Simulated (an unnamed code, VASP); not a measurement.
**HoSb: VASP beside the unnamed code**

Aim: how closely do two programs agree when they are given the same cell, functional and k mesh?

Method: plane waves, with VASP 6.6.1 beside it; band structure at HSE06 and band structure at HSE03, in the unnamed code.

In doubt: where a d or f shell is part filled, a hybrid can land on a higher state, so the values of those runs are not to be relied on; a part-filled 4f shell, where there is one, can sit in one of many states, so energies may not be the lowest and differences between runs may mislead; derivatives with an open 4f shell can jump between states, which bears on forces and vibrations.

**1. The starting structure**

The structure is cubic, space group Fm-3m (No. 225). The conventional cell has a = 6.130 Å, b = 6.130 Å, c = 6.130 Å, α = 90.00°, β = 90.00°, γ = 90.00°. Ho has 6 Sb at 3.06 Å nearest. Sb has 6 Ho at 3.06 Å nearest. Farther neighbours are not listed.

Structure file:

```cif
data_structure
_symmetry_space_group_name_H-M 'Fm-3m'
_symmetry_Int_Tables_number 225
_cell_length_a 6.1300
_cell_length_b 6.1300
_cell_length_c 6.1300
_cell_angle_alpha 90.000
_cell_angle_beta 90.000
_cell_angle_gamma 90.000
_cell_volume 230.35
loop_
_atom_site_label
_atom_site_type_symbol
_atom_site_symmetry_multiplicity
_atom_site_Wyckoff_symbol
_atom_site_fract_x
_atom_site_fract_y
_atom_site_fract_z
_atom_site_occupancy
Ho1 Ho 4 a 0.00000 0.00000 0.00000 1
Sb1 Sb 4 b 0.50000 0.00000 0.00000 1
```

**2. VASP: band structure, HSE06**

With cell and atoms fixed, the geometry can't cause a difference; cores, projectors, grids and the points listed under the comparison can.

Lines of VASP's logs that name or quote its potential files are left out.

The run reads the wave functions of an earlier VASP run, which isn't shown here.

File INCAR:

```
SYSTEM = HoSb
PREC = Accurate
ENCUT = 457
EDIFF = 1E-06
NELM = 100
ISMEAR = 0
SIGMA = 0.02
LREAL = .FALSE.
ALGO = Normal
LHFCALC = .TRUE.
AEXX = 0.25
GGA = PE
HFSCREEN = 0.2
LASPH = .TRUE.
NBANDS = 20
ISPIN = 2
MAGMOM = 4 0
LMAXMIX = 6
PRECFOCK = Fast
LORBIT = 11
LWAVE = .FALSE.
LCHARG = .FALSE.
KPAR = 4
```

File POSCAR:

```
HoSb
1.0
    0.0000000000      3.0650000000      3.0650000000
    3.0650000000      0.0000000000      3.0650000000
    3.0650000000      3.0650000000      0.0000000000
Ho Sb
1 1
Direct
    0.0000000000      0.0000000000      0.0000000000
    0.5000000000      0.5000000000      0.5000000000
```

File KPOINTS:

```
Automatic mesh
0
Gamma
4 4 4
0 0 0
```

File KPOINTS_OPT:

```
Line mode
6
Line-mode
Reciprocal
  0.00000000   0.00000000   0.00000000 GAMMA
  0.50000000   0.00000000   0.50000000 X

  0.50000000   0.00000000   0.50000000 X
  0.50000000   0.25000000   0.75000000 W

  0.50000000   0.25000000   0.75000000 W
  0.37500000   0.37500000   0.75000000 K

  0.37500000   0.37500000   0.75000000 K
  0.00000000   0.00000000   0.00000000 GAMMA

  0.00000000   0.00000000   0.00000000 GAMMA
  0.50000000   0.50000000   0.50000000 L

  0.50000000   0.50000000   0.50000000 L
  0.62500000   0.25000000   0.62500000 U

  0.62500000   0.25000000   0.62500000 U
  0.50000000   0.25000000   0.75000000 W

  0.50000000   0.25000000   0.75000000 W
  0.50000000   0.50000000   0.50000000 L

  0.50000000   0.50000000   0.50000000 L
  0.37500000   0.37500000   0.75000000 K

  0.62500000   0.25000000   0.62500000 U
  0.50000000   0.00000000   0.50000000 X
```

Potentials, in the order of the species: Ho and Sb (PBE family, release 64).

Launch:

```bash
$ mpirun -np 4 vasp_std
```

Numbers of over 12 decimals in the logs are rounded to 6 here.

What it wrote:

```text
[banner, memory and clock lines left out]
running    4 mpi-ranks, on    1 nodes
 distrk:  each k-point on    1 cores,    4 groups
 distr:  one band on    1 cores,    1 groups

 POSCAR found type information on POSCAR HoSb
 POSCAR found :  2 types and       2 ions
 LDA part: xc-table for (Slater+PW92), standard interpolation
 found WAVECAR, reading the header
 POSCAR, INCAR and KPOINTS ok, starting setup
 FFT: planning ... GRIDC
 FFT: planning ... GRID_SOFT
 FFT: planning ... GRID
 reading WAVECAR
 the WAVECAR file was read successfully
 initial charge from wavefunction
 entering main loop
       N       E                     dE             d eps       ncg     rms          rms(c)
DAV:   1    -0.233877140716E+02   -0.23388E+02   -0.80944E+00   892   0.109E+02    0.227E+01
DAV:   2    -0.234884766408E+02   -0.10076E+00   -0.19022E+00   828   0.449E+01    0.345E+01
DAV:   3    -0.235276271132E+02   -0.39150E-01   -0.45821E-01  1064   0.638E+00    0.294E+01
DAV:   4    -0.235349169603E+02   -0.72898E-02   -0.64273E-02  1084   0.212E+00    0.163E+01
DAV:   5    -0.235353927382E+02   -0.47578E-03   -0.50860E-03   960   0.184E+00    0.865E+00
DAV:   6    -0.235356943911E+02   -0.30165E-03   -0.10030E-03  1012   0.396E-01    0.533E+00
DAV:   7    -0.235357746886E+02   -0.80297E-04   -0.29766E-04   980   0.277E-01    0.324E+00
DAV:   8    -0.235358374501E+02   -0.62761E-04   -0.86841E-05   992   0.120E-01    0.203E+00
DAV:   9    -0.235358598242E+02   -0.22374E-04   -0.29771E-05  1072   0.101E-01    0.127E+00
DAV:  10    -0.235358736281E+02   -0.13804E-04   -0.10352E-05  1028   0.375E-02    0.791E-01
DAV:  11    -0.235358792072E+02   -0.55791E-05   -0.26772E-06   788   0.366E-02    0.482E-01
DAV:  12    -0.235358822940E+02   -0.30868E-05   -0.83061E-07   464   0.148E-02    0.296E-01
DAV:  13    -0.235358839107E+02   -0.16167E-05   -0.56952E-07   400   0.181E-02    0.179E-01
DAV:  14    -0.235358847933E+02   -0.88260E-06   -0.44068E-07   344   0.104E-02
   1 F= -.23535885E+02 E0= -.23535885E+02  d E =-.152718E-12  mag=     3.9999
 Start KPOINTS_OPT (optional k-point list driver)
k-point batch [1-8\60]
       N       E                     dE             ncg
DAV:   1    -0.270415560320E+04   -0.70019E+04      852
DAV:   2    -0.160794829778E+04    0.10962E+04      792
DAV:   3    -0.186407795215E+04   -0.25613E+03      824
DAV:   4    -0.189016556011E+04   -0.26088E+02     1164
DAV:   5    -0.189363078374E+04   -0.34652E+01     1012
DAV:   6    -0.189402560826E+04   -0.39482E+00     1160
DAV:   7    -0.189406912130E+04   -0.43513E-01      968
DAV:   8    -0.189407263121E+04   -0.35099E-02     1152
DAV:   9    -0.189407296717E+04   -0.33596E-03      992
DAV:  10    -0.189407300278E+04   -0.35611E-04     1040
DAV:  11    -0.253655029560E+04   -0.64248E+03      644
DAV:  12    -0.741664071974E+04   -0.48801E+04      552
DAV:  13    -0.189407300841E+04    0.55226E+04      492
DAV:  14    -0.189407300849E+04   -0.75923E-07      500
[...]
k-point batch [57-60\60]
       N       E                     dE             ncg
DAV:   1     0.287341249405E+04   -0.36791E+04      448
DAV:   2     0.232814440420E+04   -0.54527E+03      388
DAV:   3     0.222932227040E+04   -0.98822E+02      408
DAV:   4     0.221837187607E+04   -0.10950E+02      584
DAV:   5     0.221744893367E+04   -0.92294E+00      492
DAV:   6     0.221729838534E+04   -0.15055E+00      584
DAV:   7     0.221728807269E+04   -0.10313E-01      468
DAV:   8     0.221728683487E+04   -0.12378E-02      576
DAV:   9     0.221728674945E+04   -0.85420E-04      464
DAV:  10     0.221728673565E+04   -0.13798E-04      532
DAV:  11     0.221728673484E+04   -0.81557E-06      272
```

Parts of OUTCAR (step 2):

```text
ion  position               nearest neighbor table
   1  0.000  0.000  0.000-   2 3.06   2 3.06   2 3.06   2 3.06   2 3.06   2 3.06
   2  0.500  0.500  0.500-   1 3.06   1 3.06   1 3.06   1 3.06   1 3.06   1 3.06

  LATTYP: Found a face centered cubic cell.
 ALAT       =     6.1300000000

 Subroutine GETGRP returns: Found 48 space group operations
 (whereof 48 operations were pure point group operations)

The static configuration has the point symmetry O_h .

 Found      8 irreducible k-points:

   k-points           NKPTS =      8   k-points in BZ     NKDIM =     64   number of bands    NBANDS=     20

   dimension x,y,z NGX =    30 NGY =   30 NGZ =   30
   dimension x,y,z NGXF=    60 NGYF=   60 NGZF=   60

   ENCUT  =  457.0 eV  33.59 Ry    5.80 a.u.   7.56  7.56  7.56*2*pi/ulx,y,z

   NELECT =      26.0000    total number of electrons

 k-points in reciprocal lattice and weights: Automatic mesh
   0.00000000  0.00000000  0.00000000       0.016
   0.25000000  0.00000000  0.00000000       0.125
   0.50000000  0.00000000  0.00000000       0.062
   0.25000000  0.25000000  0.00000000       0.094
   0.50000000  0.25000000  0.00000000       0.375
  -0.25000000  0.25000000  0.00000000       0.188
   0.50000000  0.50000000  0.00000000       0.047
  -0.25000000  0.50000000  0.25000000       0.094

  exchange ACFDT corr.  =         0.00000000  see jH, gK, PRB 81, 115126

 average (electrostatic) potential at core
       1 -31.2694       2 -82.6345

 E-fermi :   4.8114

 spin component 1
 k-point     1 :       0.0000    0.0000    0.0000
  band No.  band energies     occupation
    ...
      8      -4.4023      1.00000
      9      -4.2541      1.00000
     10      -3.3119      1.00000
     11      -3.3119      1.00000
     12      -3.3119      1.00000
     13       5.6904      0.00000
     14       5.6904      0.00000
     15       5.6904      0.00000
     16       6.4233      0.00000
     17       6.4233      0.00000
    ...

 k-point     2 :       0.2500    0.0000    0.0000
  band No.  band energies     occupation
    ...
     11      -3.3210      1.00000
     12      -3.3117      1.00000
     13       2.0746      1.00000
     14       3.5519      1.00000
     15       3.5519      1.00000
     16       7.2306      0.00000
     17       7.3207      0.00000
     18       7.3207      0.00000
     19      10.0709      0.00000
     20      10.0709      0.00000

 k-point     3 :       0.5000    0.0000    0.0000
  band No.  band energies     occupation
    ...
     11      -3.3296      1.00000
     12      -3.3114      1.00000
     13      -0.3076      1.00000
     14       2.6129      1.00000
     15       2.6129      1.00000
     16       8.7029      0.00000
     17       8.7030      0.00000
     18       8.7770      0.00000
     19       8.8319      0.00000
     20      11.6817      0.00000

 k-point     4 :       0.2500    0.2500    0.0000
  band No.  band energies     occupation
    ...
     11      -3.3204      1.00000
     12      -3.3204      1.00000
     13       1.7141      1.00000
     14       4.1638      1.00000
     15       4.1639      1.00000
     16       5.3066      0.00000
     17       7.4370      0.00000
     18       8.8953      0.00000
     19       9.0802      0.00000
     20       9.0802      0.00000

 k-point     5 :       0.5000    0.2500    0.0000
  band No.  band energies     occupation
    ...
     11      -3.3305      1.00000
     12      -3.3217      1.00000
     13       0.7989      1.00000
     14       2.2741      1.00000
     15       3.1446      1.00000
     16       6.4656      0.00000
     17       8.9005      0.00000
     18       8.9349      0.00000
     19       9.7581      0.00000
     20      10.3197      0.00000

 k-point     6 :      -0.2500    0.2500    0.0000
  band No.  band energies     occupation
    ...
     11      -3.3239      1.00000
     12      -3.3192      1.00000
     13       0.7656      1.00000
     14       2.4728      1.00000
     15       2.7930      1.00000
     16       7.8024      0.00000
     17       8.3895      0.00000
     18       8.7131      0.00000
     19       8.9252      0.00000
     20      10.6464      0.00000

  energy-cutoff  :      457.00
  volume of cell :       57.59
      direct lattice vectors                 reciprocal lattice vectors
     0.000000000  3.065000000  3.065000000    -0.163132137  0.163132137  0.163132137
     3.065000000  0.000000000  3.065000000     0.163132137 -0.163132137  0.163132137
     3.065000000  3.065000000  0.000000000     0.163132137  0.163132137 -0.163132137

 POSITION                                       TOTAL-FORCE (eV/Angst)
 -----------------------------------------------------------------------------------
      0.00000      0.00000      0.00000        -0.000000      0.000000     -0.000000
      3.06500      3.06500      3.06500         0.000000     -0.000000      0.000000
 -----------------------------------------------------------------------------------
    total drift:                               -0.000002     -0.000001      0.000000

  FREE ENERGIE OF THE ION-ELECTRON SYSTEM (eV)
  ---------------------------------------------------
  free  energy   TOTEN  =       -23.5358847933 eV

  energy  without entropy=      -23.5358847933  energy(sigma->0) =      -23.53588479

 total charge
# of ion       s       p       d       f       tot
--------------------------------------------------
    1        2.061   5.768   0.516   9.962  18.307
    2        1.129   1.704   0.013   0.000   2.846
--------------------------------------------------
tot          3.190   7.472   0.529   9.962  21.153

 magnetization (x)
# of ion       s       p       d       f       tot
--------------------------------------------------
    1        0.001  -0.030   0.034   3.955   3.960
    2       -0.004  -0.025   0.001   0.000  -0.028
--------------------------------------------------
tot         -0.003  -0.054   0.035   3.955   3.932

[... 6 further parts left out ...]
```

Experiment finds antiferromagnetic order in this phase (below 5.7 K, arxiv:2008.06962), so this ferromagnetic run describes another state. The k-mesh is coarse for exact exchange; levels may shift by about 0.1 eV on a finer one. The k-mesh is coarse for a metal. Spin-orbit coupling is off here; with elements this heavy it splits and shifts levels by tenths of an eV or more.

[end of part 1 of 2]

[Lines on the potential files, build, host, timing and source positions are cut from VASP's logs without a mark.]

[Logs are printed without paths, hosts, clocks, repeated set-up lines and the standing remarks that a program may print on its own settings, such as how far it seeks lower states.]

[Hosts, paths, dates, database ids (printed as entryN), source tags and the programs' standing remarks are cut or masked in the printed files.]
